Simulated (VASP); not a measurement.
# Te2Pd in VASP: single point with PBE

Aim: the single point of Te2Pd with PBE.

Everything below comes from runs of VASP 6.6.1. Logs are shortened: lines on timing, memory, paths and dates and some standing lists are left out, and cuts for length are marked.

## (1) The cell of the first run

The cell holds a slab with vacuum, 3 atoms: a = 4.028 Å, b = 4.028 Å, c = 17.760 Å, α = 90.00°, β = 90.00°, γ = 120.00°.

## (2) Single point, PBE, non-collinear spin, zero start, spin-orbit coupling

Input file INCAR:

```
SYSTEM = Te2Pd
PREC = Accurate
ENCUT = 520
EDIFF = 1E-6
ISMEAR = 0
SIGMA = 0.02
LREAL = .False.
LASPH = .True.
NELM = 150
ALGO = Normal
ISIF = 2
LWAVE = .False.
LCHARG = .False.
LNONCOLLINEAR = .True.
MAGMOM = 0 0 0 0 0 0 0 0 0
LORBIT = 11
LSORBIT = .True.
GGA_COMPAT = .False.
LORBMOM = .True.
LMAXMIX = 4
GGA = PE
NBANDS = 35
```

Input file KPOINTS:

```
Automatic mesh
0
Gamma
  8 8 1
  0 0 0
```

Input file POSCAR:

```
Te2Pd
1.0
    4.0279891935     -0.0000000029      0.0000000000
   -2.0139945942      3.4883409692      0.0000000000
    0.0000000000      0.0000000000     17.7600000000
Te Pd
2 1
Direct
    0.0000000000      0.0000000000      0.5777370547
    0.6666666667      0.3333333333      0.4222629453
    0.3333333333      0.6666666667      0.5000000000
```

Potentials or basis: VASP PAW PBE potentials, release 64 (Te, Pd).

Started as:

```console
cat potpaw_PBE.64/Te/POTCAR potpaw_PBE.64/Pd/POTCAR > POTCAR
mpirun -np 1 vasp_ncl > vasp.out
```

OUTCAR:

```text
SYSTEM = Te2Pd
   PREC = Accurate
   ENCUT = 520
   EDIFF = 1E-6
   ISMEAR = 0
   LREAL = .False.
   LASPH = .True.
   NELM = 150
   ISIF = 2
   LNONCOLLINEAR = .True.
   LORBIT = 11
   LSORBIT = .True.
   GGA = PE

 ion  position               nearest neighbor table
   1  0.000  0.000  0.578-   3 2.70   3 2.70   3 2.70   2 3.61   2 3.61   2 3.61
   2  0.667  0.333  0.422-   3 2.70   3 2.70   3 2.70   1 3.61   1 3.61   1 3.61
   3  0.333  0.667  0.500-   1 2.70   2 2.70   2 2.70   1 2.70   1 2.70   2 2.70

  LATTYP: Found a hexagonal cell.
 ALAT       =     4.0279891935
 C/A-ratio  =     4.4091478767

  Lattice vectors:

 A1 = (   4.0279891935,  -0.0000000029,   0.0000000000)
 A2 = (  -2.0139945942,   3.4883409692,   0.0000000000)
 A3 = (   0.0000000000,   0.0000000000,  17.7600000000)

Analysis of symmetry for initial positions (statically):
=====================================================================
 Subroutine PRICEL returns:
 Original cell was already a primitive cell.

 Routine SETGRP: Setting up the symmetry group for a
 hexagonal supercell.

 Subroutine GETGRP returns: Found 12 space group operations
 (whereof  6 operations were pure point group operations)
 out of a pool of 24 trial point group operations.

The static configuration has the point symmetry C_3v.
 The point group associated with its full space group is D_3d.

Analysis of symmetry for dynamics (positions and initial velocities):
=====================================================================
 Subroutine PRICEL returns:
 Original cell was already a primitive cell.

 Routine SETGRP: Setting up the symmetry group for a
 hexagonal supercell.

 Subroutine GETGRP returns: Found 12 space group operations
 (whereof  6 operations were pure point group operations)
 out of a pool of 24 trial point group operations.

The dynamic configuration has the point symmetry C_3v.
 The point group associated with its full space group is D_3d.

Analysis of structural, dynamic, and magnetic symmetry:
=====================================================================
 Subroutine PRICEL returns:
 Original cell was already a primitive cell.

 Routine SETGRP: Setting up the symmetry group for a
 hexagonal supercell.

 Subroutine GETGRP returns: Found 12 space group operations
 (whereof  6 operations were pure point group operations)
 out of a pool of 24 trial point group operations.

The overall configuration has the point symmetry C_3v.
 The point group associated with its full space group is D_3d.

 Subroutine INISYM returns: Found 12 space group operations
 (whereof  6 operations are pure point group operations),
 and found     1 'primitive' translations

----------------------------------------------------------------------------------------

                                     Primitive cell

  volume of cell :     249.5458

  direct lattice vectors                    reciprocal lattice vectors
     4.027989193 -0.000000003  0.000000000     0.248262831  0.143334612  0.000000000
    -2.013994594  3.488340969  0.000000000     0.000000000  0.286669224  0.000000000
     0.000000000  0.000000000 17.760000000     0.000000000  0.000000000  0.056306306

  length of vectors
     4.027989193  4.027989193 17.760000000     0.286669224  0.286669224  0.056306306

  position of ions in fractional coordinates (direct lattice)
     0.000000000  0.000000000  0.577737055
     0.666666667  0.333333333  0.422262945
     0.333333333  0.666666667  0.500000000

  ion indices of the primitive-cell ions
   primitive index   ion index
                 1           1
                 2           2
                 3           3

----------------------------------------------------------------------------------------

[... 91 lines left out ...]

 number of electron      22.0000000 magnetization       0.0000000      0.0000000      0.0000000

 number of electron      22.0000003 magnetization      -0.0000000     -0.0000000     -0.0000000

 number of electron      22.0000003 magnetization      -0.0000000     -0.0000000      0.0000000

 number of electron      22.0000003 magnetization      -0.0000000      0.0000000      0.0000000

 Free energy of the ion-electron system (eV)
  ---------------------------------------------------
  ext. energy  EPLUGINS =         0.00000000
  ---------------------------------------------------
  free energy    TOTEN  =       -12.49224902 eV

  energy without entropy =      -12.49144435  energy(sigma->0) =      -12.49184669

 E-fermi :  -0.5956     XC(G=0):  -3.8989

 val. band max:       -0.9585333150   @ k =   0.1250  -0.0000   0.0000
 cond. band min:      -0.5779279878   @ k =   0.2500   0.2500   0.0000
 fundamental gap:      0.3806053273
 Fermi energy:        -0.5956046479

 k-point     1 :       0.0000    0.0000    0.0000
  band No.  band energies     occupation
      1     -13.4424      1.00000
      2     -13.4424      1.00000
      3     -11.7436      1.00000
      4     -11.7436      1.00000
      5      -5.8377      1.00000
      6      -5.8377      1.00000
[... 359 lines left out ...]
     33       6.1408      0.00000
     34       6.1408      0.00000
 [bands above 34 left out]

------------------------ aborting loop because EDIFF is reached ----------------------------------------

  FORCE on cell =-STRESS in cart. coord.  units (eV):
  Direction    XX          YY          ZZ          XY          YZ          ZX
  --------------------------------------------------------------------------------------
  -------------------------------------------------------------------------------------
  Total       -0.0332168     -0.0332168      0.0655662     -0.0000000      0.0000000     -0.0000000
  in kB       -0.2132642     -0.2132642      0.4209597     -0.0000000      0.0000000     -0.0000000
  external PRESSURE =      -0.0018563 kB  Pullay stress =       0.0000000 kB

 VOLUME and BASIS-vectors are now :
 -----------------------------------------------------------------------------
  energy-cutoff  :      520.00
  volume of cell :      249.55
      direct lattice vectors                 reciprocal lattice vectors
     4.027989193 -0.000000003  0.000000000     0.248262831  0.143334612  0.000000000
    -2.013994594  3.488340969  0.000000000     0.000000000  0.286669224  0.000000000
     0.000000000  0.000000000 17.760000000     0.000000000  0.000000000  0.056306306

 POSITION                                       TOTAL-FORCE (eV/Angst)
 -----------------------------------------------------------------------------------
      0.00000      0.00000     10.26061        -0.000000     -0.000000      0.028045
      2.01399      1.16278      7.49939         0.000000      0.000000     -0.028045
      0.00000      2.32556      8.88000         0.000000      0.000000      0.000000
 -----------------------------------------------------------------------------------
    total drift:                               -0.000000      0.000000     -0.000000

  FREE ENERGIE OF THE ION-ELECTRON SYSTEM (eV)
  ---------------------------------------------------
  free  energy   TOTEN  =       -12.4922490177 eV

  energy  without entropy=      -12.4914443537  energy(sigma->0) =      -12.49184669

 orbital moment (x)

 # of ion     p       d       tot
 ----------------------------------------
  1        -0.000  -0.000  -0.000
  2        -0.000   0.000  -0.000
  3         0.000   0.000   0.000
 ----------------------------------------
           -0.000   0.000  -0.000

 orbital moment (y)

 # of ion     p       d       tot
 ----------------------------------------
  1        -0.000  -0.000  -0.000
  2         0.000   0.000   0.000
  3        -0.000   0.000   0.000
 ----------------------------------------
            0.000   0.000   0.000

 orbital moment (z)

 # of ion     p       d       tot
 ----------------------------------------
  1         0.000  -0.000  -0.000
  2         0.000   0.000   0.000
  3         0.000   0.000   0.000
 ----------------------------------------
            0.000   0.000   0.000

 Spin-Orbit-Coupling matrix elements

 Ion:    1  E_soc:     -0.2275868
 l=   1
     0.0000000    -0.0377278    -0.0378953
    -0.0377278     0.0000000    -0.0377278
    -0.0378953    -0.0377278     0.0000000
 l=   2
     0.0000000    -0.0000278     0.0000000    -0.0000278    -0.0001465
    -0.0000278     0.0000000    -0.0000860    -0.0000129    -0.0000278
     0.0000000    -0.0000860     0.0000000    -0.0000860     0.0000000
    -0.0000278    -0.0000129    -0.0000860     0.0000000    -0.0000278
    -0.0001465    -0.0000278     0.0000000    -0.0000278     0.0000000
 l=   3
     0.0000000     0.0000000     0.0000000     0.0000000     0.0000000     0.0000000     0.0000000
     0.0000000     0.0000000     0.0000000     0.0000000     0.0000000     0.0000000     0.0000000
     0.0000000     0.0000000     0.0000000     0.0000000     0.0000000     0.0000000     0.0000000
     0.0000000     0.0000000     0.0000000     0.0000000     0.0000000     0.0000000     0.0000000
[... 29 lines left out ...]
 l=   2
     0.0000000    -0.0012639     0.0000000    -0.0012639    -0.0045874
    -0.0012639     0.0000000    -0.0048772    -0.0019835    -0.0012639
     0.0000000    -0.0048772     0.0000000    -0.0048772     0.0000000
    -0.0012639    -0.0019835    -0.0048772     0.0000000    -0.0012639
    -0.0045874    -0.0012639     0.0000000    -0.0012639     0.0000000
 l=   3
     0.0000000     0.0000000     0.0000000     0.0000000     0.0000000     0.0000000     0.0000000
     0.0000000     0.0000000     0.0000000     0.0000000     0.0000000     0.0000000     0.0000000
     0.0000000     0.0000000     0.0000000     0.0000000     0.0000000     0.0000000     0.0000000
     0.0000000     0.0000000     0.0000000     0.0000000     0.0000000     0.0000000     0.0000000
     0.0000000     0.0000000     0.0000000     0.0000000     0.0000000     0.0000000     0.0000000
     0.0000000     0.0000000     0.0000000     0.0000000     0.0000000     0.0000000     0.0000000
     0.0000000     0.0000000     0.0000000     0.0000000     0.0000000     0.0000000     0.0000000

 total charge

# of ion       s       p       d       tot
------------------------------------------
    1        1.393   1.881   0.042   3.316
    2        1.393   1.881   0.042   3.316
    3        0.481   0.594   8.447   9.522
--------------------------------------------------
tot          3.266   4.356   8.531  16.153

 magnetization (x)

# of ion       s       p       d       tot
------------------------------------------
    1        0.000   0.000  -0.000  -0.000
    2        0.000   0.000  -0.000   0.000
    3        0.000  -0.000   0.000  -0.000
--------------------------------------------------
tot          0.000  -0.000  -0.000   0.000

 magnetization (y)

# of ion       s       p       d       tot
------------------------------------------
    1       -0.000   0.000  -0.000   0.000
    2        0.000   0.000  -0.000   0.000
    3        0.000  -0.000  -0.000  -0.000
--------------------------------------------------
tot         -0.000   0.000  -0.000   0.000

 magnetization (z)

# of ion       s       p       d       tot
------------------------------------------
    1       -0.000   0.000   0.000   0.000
    2        0.000   0.000   0.000   0.000
    3       -0.000   0.000   0.000   0.000
--------------------------------------------------
tot         -0.000   0.000   0.000   0.000
```

Run time: 9.1 min. Hardware: 1 thread of Intel Xeon 8259CL, shared host; peak memory 0.9 GiB.

Results:

| Item | Value |
| --- | --- |
| Free energy | -12.4922 eV |
| Largest force | 0.028 eV/Å |
| Net moment | 0.00 μB per cell |
| Valence electrons inside the program's atomic spheres | Te 3.32; Pd 9.52 |

Forces in eV/Å, atoms in the order of the input:
```
Te   0.000  0.000  0.028
Te   0.000  0.000 -0.028
Pd   0.000  0.000  0.000
```

Moments on the atoms (μB; x, y, z):
```
Te  0.00 0.00 0.00
Te  0.00 0.00 0.00
Pd  0.00 0.00 0.00
```

Caveat: there is no dipole correction, which matters where the two faces differ.
